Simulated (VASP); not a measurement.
# HfRu3 (Pm-3m) in VASP: further runs

The runs below take HfRu3 through single point, relaxation of volume and atoms at fixed shape, with r2SCAN.

Everything below comes from runs of VASP 6.6.1. Logs are shortened: lines on timing, memory, paths and dates and some standing lists are left out, and cuts for length are marked.

**1. The cell of the first run**

The structure is cubic, space group Pm-3m (No. 221). Conventional cell: a = 3.925 Å, b = 3.925 Å, c = 3.925 Å, α = 90.00°, β = 90.00°, γ = 90.00°. Within 3.7 Å of Hf (site symmetry m-3m) lie 12 Ru at 2.78 Å. Ru (site symmetry 4/mmm) has 4 Hf at 2.78 Å and 8 Ru at 2.78 Å within 3.7 Å.

**2. Single point, r2SCAN**

Contents of POSCAR:

```
HfRu3
1.0
    3.9245367756      0.0000000000      0.0000000000
    0.0000000000      3.9245367756      0.0000000000
    0.0000000000      0.0000000000      3.9245367756
Hf Ru
1 3
Direct
    0.0000000000      0.0000000000      0.0000000000
    0.5000000000      0.5000000000      0.0000000000
    0.5000000000      0.0000000000      0.5000000000
    0.0000000000      0.5000000000      0.5000000000
```

Contents of INCAR.step1:

```
  PREC = Accurate
  ENCUT = 520
  ISMEAR = -1
  SIGMA = 0.05
  LREAL = F
  LASPH = T
  NELM = 100
  NBANDS = 34
  GGA = PE
  ALGO = Normal
  EDIFF = 1E-4
  LWAVE = T
  LCHARG = F
```

Contents of INCAR.step2:

```
  PREC = Accurate
  ENCUT = 520
  EDIFF = 1E-6
  ISMEAR = -1
  SIGMA = 0.05
  LREAL = F
  LASPH = T
  NELM = 100
  ALGO = Normal
  ISIF = 2
  LWAVE = F
  LCHARG = T
  METAGGA = R2SCAN
  LMIXTAU = T
  LELF = T
  LVHAR = T
  NBANDS = 34
  ISTART = 1
```

Contents of KPOINTS:

```
regular mesh
0
Gamma
  5 5 5
```

Potentials or basis: VASP PAW PBE potentials, release 64 (Hf_pv, Ru_pv).

Launch:

```bash
$ cat potpaw_PBE.64/Hf_pv/POTCAR potpaw_PBE.64/Ru_pv/POTCAR > POTCAR
$ cp INCAR.step1 INCAR
$ mpirun -np 1 vasp_std > vasp.out
$ cp INCAR.step2 INCAR
$ mpirun -np 1 vasp_std > vasp.out
```

OUTCAR:

```text
PREC = Accurate
   ENCUT = 520
   EDIFF = 1E-6
   ISMEAR = -1
   LREAL = F
   LASPH = T
   NELM = 100
   ISIF = 2
   METAGGA = R2SCAN
   ISTART = 1

 ion  position               nearest neighbor table
   1  0.000  0.000  0.000-   2 2.78   3 2.78   4 2.78   3 2.78   4 2.78   2 2.78   4 2.78   4 2.78
                             2 2.78   3 2.78   3 2.78   2 2.78
   2  0.500  0.500  0.000-   1 2.78   3 2.78   4 2.78   3 2.78   4 2.78   1 2.78   3 2.78   3 2.78
                             1 2.78   4 2.78   4 2.78   1 2.78
   3  0.500  0.000  0.500-   1 2.78   2 2.78   4 2.78   1 2.78   2 2.78   2 2.78   4 2.78   2 2.78
                             1 2.78   4 2.78   1 2.78   4 2.78
   4  0.000  0.500  0.500-   1 2.78   2 2.78   3 2.78   1 2.78   2 2.78   1 2.78   3 2.78   1 2.78
                             2 2.78   3 2.78   2 2.78   3 2.78

  LATTYP: Found a simple cubic cell.
 ALAT       =     3.9245367756

  Lattice vectors:

 A1 = (   3.9245367756,   0.0000000000,   0.0000000000)
 A2 = (   0.0000000000,   3.9245367756,   0.0000000000)
 A3 = (   0.0000000000,   0.0000000000,   3.9245367756)

Analysis of symmetry for initial positions (statically):
=====================================================================
 Subroutine PRICEL returns:
 Original cell was already a primitive cell.

 Routine SETGRP: Setting up the symmetry group for a
 simple cubic supercell.

 Subroutine GETGRP returns: Found 48 space group operations
 (whereof 48 operations were pure point group operations)
 out of a pool of 48 trial point group operations.

The static configuration has the point symmetry O_h .

Analysis of symmetry for dynamics (positions and initial velocities):
=====================================================================
 Subroutine PRICEL returns:
 Original cell was already a primitive cell.

 Routine SETGRP: Setting up the symmetry group for a
 simple cubic supercell.

 Subroutine GETGRP returns: Found 48 space group operations
 (whereof 48 operations were pure point group operations)
 out of a pool of 48 trial point group operations.

The dynamic configuration has the point symmetry O_h .

 Subroutine INISYM returns: Found 48 space group operations
 (whereof 48 operations are pure point group operations),
 and found     1 'primitive' translations

----------------------------------------------------------------------------------------

                                     Primitive cell

  volume of cell :      60.4457

  direct lattice vectors                    reciprocal lattice vectors
     3.924536776  0.000000000  0.000000000     0.254807142  0.000000000  0.000000000
     0.000000000  3.924536776  0.000000000     0.000000000  0.254807142  0.000000000
     0.000000000  0.000000000  3.924536776     0.000000000  0.000000000  0.254807142

  length of vectors
     3.924536776  3.924536776  3.924536776     0.254807142  0.254807142  0.254807142

  position of ions in fractional coordinates (direct lattice)
     0.000000000  0.000000000  0.000000000
     0.500000000  0.500000000  0.000000000
     0.500000000  0.000000000  0.500000000
     0.000000000  0.500000000  0.500000000

  ion indices of the primitive-cell ions
   primitive index   ion index
                 1           1
                 2           2
                 3           3
                 4           4

----------------------------------------------------------------------------------------

 KPOINTS: regular mesh

Automatic generation of k-mesh.
 Grid dimensions read from file:
 generate k-points for:    5    5    5

 Generating k-lattice:

  Cartesian coordinates                     Fractional coordinates (reciprocal lattice)
     0.050961428  0.000000000  0.000000000     0.200000000  0.000000000  0.000000000
     0.000000000  0.050961428  0.000000000     0.000000000  0.200000000  0.000000000
     0.000000000  0.000000000  0.050961428     0.000000000  0.000000000  0.200000000

  Length of vectors
     0.050961428  0.050961428  0.050961428

  Shift w.r.t. Gamma in fractional coordinates (k-lattice)
     0.000000000  0.000000000  0.000000000

 Subroutine IBZKPT returns following result:
 ===========================================

 Found     10 irreducible k-points:

 Following reciprocal coordinates:
            Coordinates               Weight
  0.000000  0.000000  0.000000      1.000000
  0.200000  0.000000  0.000000      6.000000
  0.400000  0.000000  0.000000      6.000000
  0.200000  0.200000  0.000000     12.000000
  0.400000  0.200000  0.000000     24.000000
  0.400000  0.400000  0.000000     12.000000
  0.200000  0.200000  0.200000      8.000000
  0.400000  0.200000  0.200000     24.000000
  0.400000  0.400000  0.200000     24.000000
  0.400000  0.400000  0.400000      8.000000
   k-points           NKPTS =     10   k-points in BZ     NKDIM =     10   number of bands    NBANDS=     34
   number of dos      NEDOS =    301   number of ions     NIONS =      4
   total plane-waves  NPLWV =  27000
   dimension x,y,z NGX =    30 NGY =   30 NGZ =   30
   dimension x,y,z NGXF=    60 NGYF=   60 NGZF=   60
   ions per type =               1   3
   NGX,Y,Z   is equivalent  to a cutoff of  12.71, 12.71, 12.71 a.u.
   NGXF,Y,Z  is equivalent  to a cutoff of  25.42, 25.42, 25.42 a.u.
 SYSTEM =  unknown system
   PREC   = accura    normal or accurate (medium, high low for compatibility)
   ISTART =      1    job   : 0-new  1-cont  2-samecut
   ICHARG =      0    charge: 1-file 2-atom 10-const
   ISPIN  =      1    spin polarized calculation?
   LNONCOLLINEAR =      F non collinear calculations
   LSORBIT =      F    spin-orbit coupling
   LASPH  =      T    aspherical Exc in radial PAW
   ENCUT  =  520.0 eV  38.22 Ry    6.18 a.u.   7.30  7.30  7.30*2*pi/ulx,y,z
   NELM   =    100;   NELMIN=  2; NELMDL=  0     # of ELM steps
   EDIFF  = 0.1E-05   stopping-criterion for ELM
   LREAL  =      F    real-space projection
   EDIFFG = 0.1E-04   stopping-criterion for IOM
   NSW    =      0    number of steps for IOM
   IBRION =     -1    ionic relax: 0-MD 1-quasi-New 2-CG
   NFREE  =      0    steps in history (QN), initial steepest desc. (CG)
   ISIF   =      2    stress and relaxation
   ISYM   =      2    0-nonsym 1-usesym 2-fastsym
   POTIM  = 0.5000    time-step for ionic-motion
   TEBEG  =    0.0;   TEEND  =   0.0 temperature during run
   PSTRESS=    0.0 pullay stress
   NELECT =      52.0000    total number of electrons
   NUPDOWN=      -1.0000    fix difference up-down
   EMIN   =  10.00;   EMAX   =-10.00  energy-range for DOS
   EFERMI =   0.00;   METHOD = LEGACY
   ISMEAR =    -1;   SIGMA  =   0.05  broadening in eV -4-tet -1-fermi 0-gaus
   EFERMI_NEDOS =   21; number of points for ismear=-14 and -15
   IALGO  =     38    algorithm
   IMIX   =      4    mixing-type and parameters
     AMIX     =   0.40;   BMIX     =  1.00
     AMIX_MAG =   1.60;   BMIX_MAG =  1.00
  volume/ion in A,a.u.               =      15.11       101.98
  Fermi-wavevector in a.u.,A,eV,Ry     =   1.556996  2.942296 32.983748  2.424237
  Thomas-Fermi vector in A             =   2.660711
   LORBIT       =      0    0 simple, 1 ext, 2 COOP (PROOUT), +10 PAW based schemes
   METAGGA = R2SCAN    functional components
   LHFCALC =     F    Hartree Fock is set to
   AEXX    =    0.0000 exact exchange contribution
   IVDW    =     0    specifies the selected vdW correction
   LEPSILON=     F    determine dielectric tensor
   LRPA    =     F    only Hartree local field effects (RPA)
 non-spin polarized calculation
  energy-cutoff  :      520.00
  volume of cell :       60.45
 maximum number of plane-waves:      1647
 NGX is ok and might be reduce to    30
   NGX = 15   NGY = 15   NGZ = 15

 number of electron      51.9999969 magnetization

 Free energy of the ion-electron system (eV)
  ---------------------------------------------------
  ext. energy  EPLUGINS =         0.00000000
  ---------------------------------------------------
  free energy    TOTEN  =      -122.29256802 eV

  energy without entropy =     -122.24003531  energy(sigma->0) =     -122.26630166

 E-fermi :   9.9111     XC(G=0): -14.5445

 val. band max:        9.8087451331   @ k =   0.4000   0.4000   0.4000
 cond. band min:       9.9154226193   @ k =   0.4000   0.4000   0.2000
 fundamental gap:      0.1066774863
 Fermi energy:         9.9110544463

 k-point     1 :       0.0000    0.0000    0.0000
  band No.  band energies     occupation
      1     -34.0389      2.00000
      2     -34.0389      2.00000
      3     -34.0389      2.00000
      4     -33.6558      2.00000
      5     -33.6558      2.00000
      6     -33.6558      2.00000
[... 26 lines left out ...]
     33      15.1224      0.00000
     34      16.7820      0.00000

 k-point     2 :       0.2000    0.0000    0.0000
  band No.  band energies     occupation
      1     -34.0085      2.00000
      2     -34.0085      2.00000
      3     -33.9881      2.00000
      4     -33.6669      2.00000
      5     -33.6669      2.00000
      6     -33.6595      2.00000
[... 26 lines left out ...]
     33      14.9413      0.00000
     34      16.6834      0.00000

 k-point     3 :       0.4000    0.0000    0.0000
  band No.  band energies     occupation
      1     -33.9460      2.00000
      2     -33.9460      2.00000
      3     -33.8530      2.00000
      4     -33.7010      2.00000
      5     -33.7010      2.00000
      6     -33.6807      2.00000
[... 26 lines left out ...]
     33      14.0453      0.00000
     34      16.5563      0.00000
[... 186 lines left out ...]
 k-point     9 :       0.4000    0.4000    0.2000
  band No.  band energies     occupation
      1     -34.1044      2.00000
      2     -33.9369      2.00000
      3     -33.8595      2.00000
      4     -33.8496      2.00000
      5     -33.6866      2.00000
      6     -33.5986      2.00000
[... 26 lines left out ...]
     33      14.1028      0.00000
     34      15.2217      0.00000

 k-point    10 :       0.4000    0.4000    0.4000
  band No.  band energies     occupation
      1     -34.1975      2.00000
      2     -33.9453      2.00000
      3     -33.9452      2.00000
      4     -33.9452      2.00000
      5     -33.5604      2.00000
      6     -33.5604      2.00000
[... 26 lines left out ...]
     33      14.3698      0.00000
     34      15.5006      0.00000

------------------------ aborting loop because EDIFF is reached ----------------------------------------

  FORCE on cell =-STRESS in cart. coord.  units (eV):
  Direction    XX          YY          ZZ          XY          YZ          ZX
  --------------------------------------------------------------------------------------
  -------------------------------------------------------------------------------------
  Total       -0.0818367     -0.0818367     -0.0818367     -0.0000000     -0.0000000      0.0000000
  in kB       -2.1691706     -2.1691706     -2.1691706     -0.0000000     -0.0000000      0.0000000
  external PRESSURE =      -2.1691706 kB  Pullay stress =       0.0000000 kB

 VOLUME and BASIS-vectors are now :
 -----------------------------------------------------------------------------
  energy-cutoff  :      520.00
  volume of cell :       60.45
      direct lattice vectors                 reciprocal lattice vectors
     3.924536776  0.000000000  0.000000000     0.254807142  0.000000000  0.000000000
     0.000000000  3.924536776  0.000000000     0.000000000  0.254807142  0.000000000
     0.000000000  0.000000000  3.924536776     0.000000000  0.000000000  0.254807142

 POSITION                                       TOTAL-FORCE (eV/Angst)
 -----------------------------------------------------------------------------------
      0.00000      0.00000      0.00000         0.000000      0.000000      0.000000
      1.96227      1.96227      0.00000         0.000000      0.000000      0.000000
      1.96227      0.00000      1.96227         0.000000      0.000000      0.000000
      0.00000      1.96227      1.96227         0.000000      0.000000      0.000000
 -----------------------------------------------------------------------------------
    total drift:                                0.000000      0.000000     -0.000000

  FREE ENERGIE OF THE ION-ELECTRON SYSTEM (eV)
  ---------------------------------------------------
  free  energy   TOTEN  =      -122.2925680215 eV

  energy  without entropy=     -122.2400353061  energy(sigma->0) =     -122.26630166
```

It took 1.8 min on 1 thread of Intel Xeon 8259CL, shared host; peak memory 0.18 GiB.

Results:

```yaml
Free_energy: -122.2926 eV
Pressure: -0.2 GPa
Band_gap_on_the_k_mesh: zero (bands 26 and 27 overlap by 2.75 eV)
```

Levels at points of the mesh, in eV from the Fermi level:
| k point | band 23 | band 24 | band 25 | band 26 | band 27 | band 28 |
| --- | --- | --- | --- | --- | --- | --- |
| (0.00, 0.00, 0.00) | 0.59 | 0.59 | 1.86 | 2.33 | 2.33 | 2.33 |

Caveat: the PAW data sets were made with another functional, which shifts forces and pressure a little; spin-orbit coupling is left out, which moves the levels of the heavy elements.

**3. Relaxation of volume and atoms at fixed shape, r2SCAN**

This run uses another cell than the first one, of 15.48 Å³/atom.

Contents of POSCAR:

```
HfRu3
1.0
    3.9557730000      0.0000000000      0.0000000000
    0.0000000000      3.9557730000      0.0000000000
    0.0000000000      0.0000000000      3.9557730000
Hf Ru
1 3
Direct
    0.0000000000      0.0000000000      0.0000000000
    0.5000000000      0.5000000000      0.0000000000
    0.5000000000      0.0000000000      0.5000000000
    0.0000000000      0.5000000000      0.5000000000
```

Contents of INCAR.step1:

```
ALGO = Normal ; EDIFF = 1E-4
ENCUT = 600 ; GGA = PE
ISMEAR = -1 ; LASPH = T
LCHARG = F ; LREAL = F
LWAVE = T ; NELM = 80
PREC = Accurate ; SIGMA = 0.05
```

Contents of INCAR.step2:

```
ALGO = Normal ; EDIFF = 1E-6
EDIFFG = -0.01 ; ENCUT = 600
IBRION = 2 ; ISIF = 8
ISMEAR = -1 ; ISTART = 1
LASPH = T ; LCHARG = F
LMIXTAU = T ; LREAL = F
LWAVE = F ; METAGGA = R2SCAN
NELM = 80 ; NSW = 80
PREC = Accurate ; SIGMA = 0.05
```

Contents of KPOINTS:

```
k-points
0
Gamma
  5 5 5
```

Potentials or basis: VASP PAW PBE potentials, release 64 (Hf_pv, Ru_pv).

Launch:

```bash
$ cat potpaw_PBE.64/Hf_pv/POTCAR potpaw_PBE.64/Ru_pv/POTCAR > POTCAR
$ cp INCAR.step1 INCAR
$ mpirun -np 1 vasp_std > vasp.out
$ cp INCAR.step2 INCAR
$ mpirun -np 1 vasp_std > vasp.out
```

Run time: 16 min. Hardware: 1 thread of Intel Xeon 8259CL, shared host; peak memory 0.21 GiB.

It converged, with:

| Quantity | Value |
| --- | --- |
| Free energy | -122.2892 eV |
| Relaxed volume | 15.10 Å³/atom |
| Relaxed cell | a = 3.923 Å, b = 3.923 Å, c = 3.923 Å, α = 90.00°, β = 90.00°, γ = 90.00° |
| Space group after relaxing (to 0.1 Å) | Pm-3m (No. 221) |
| Energy gained by relaxing | 7.0 meV/atom |
| Ionic steps | 4 |
| Pressure after relaxing | 0.0 GPa |
| Band gap on the k mesh | zero (bands 26 and 27 overlap by 2.75 eV) |

The path:
| step | energy change (eV) | largest force (eV/Å) | pressure (GPa) | volume (Å³) |
| --- | --- | --- | --- | --- |
| 1 | 0.0000 | 0.0000 | -5.90 | 61.90 |
| 2 | 0.1452 | 0.0000 | 16.91 | 56.93 |
| 3 | -0.0282 | 0.0000 | -0.15 | 60.43 |
| 4 | -0.0282 | 0.0000 | -0.03 | 60.40 |

Final structure:
```cif
data_structure
_symmetry_space_group_name_H-M 'P 1'
_symmetry_Int_Tables_number 1
_cell_length_a 3.9235
_cell_length_b 3.9235
_cell_length_c 3.9235
_cell_angle_alpha 90.000
_cell_angle_beta 90.000
_cell_angle_gamma 90.000
_cell_volume 60.40
loop_
_atom_site_label
_atom_site_type_symbol
_atom_site_fract_x
_atom_site_fract_y
_atom_site_fract_z
_atom_site_occupancy
Hf1 Hf 0.00000 0.00000 0.00000 1
Ru1 Ru 0.50000 0.50000 0.00000 1
Ru2 Ru 0.50000 0.00000 0.50000 1
Ru3 Ru 0.00000 0.50000 0.50000 1
```

Levels at points of the mesh, in eV from the Fermi level:
```tsv
k point	band 22	band 23	band 24	band 25	band 26	band 27	band 28	band 29
(0.00, 0.00, 0.00)	-1.56	0.59	0.59	1.86	2.33	2.33	2.33	4.04
```

Caveat: the PAW data sets were made with another functional, which shifts forces and pressure a little; spin-orbit coupling is left out, which moves the levels of the heavy elements.

The gap in the log of VASP goes by the Fermi energy; the results here count the filled bands.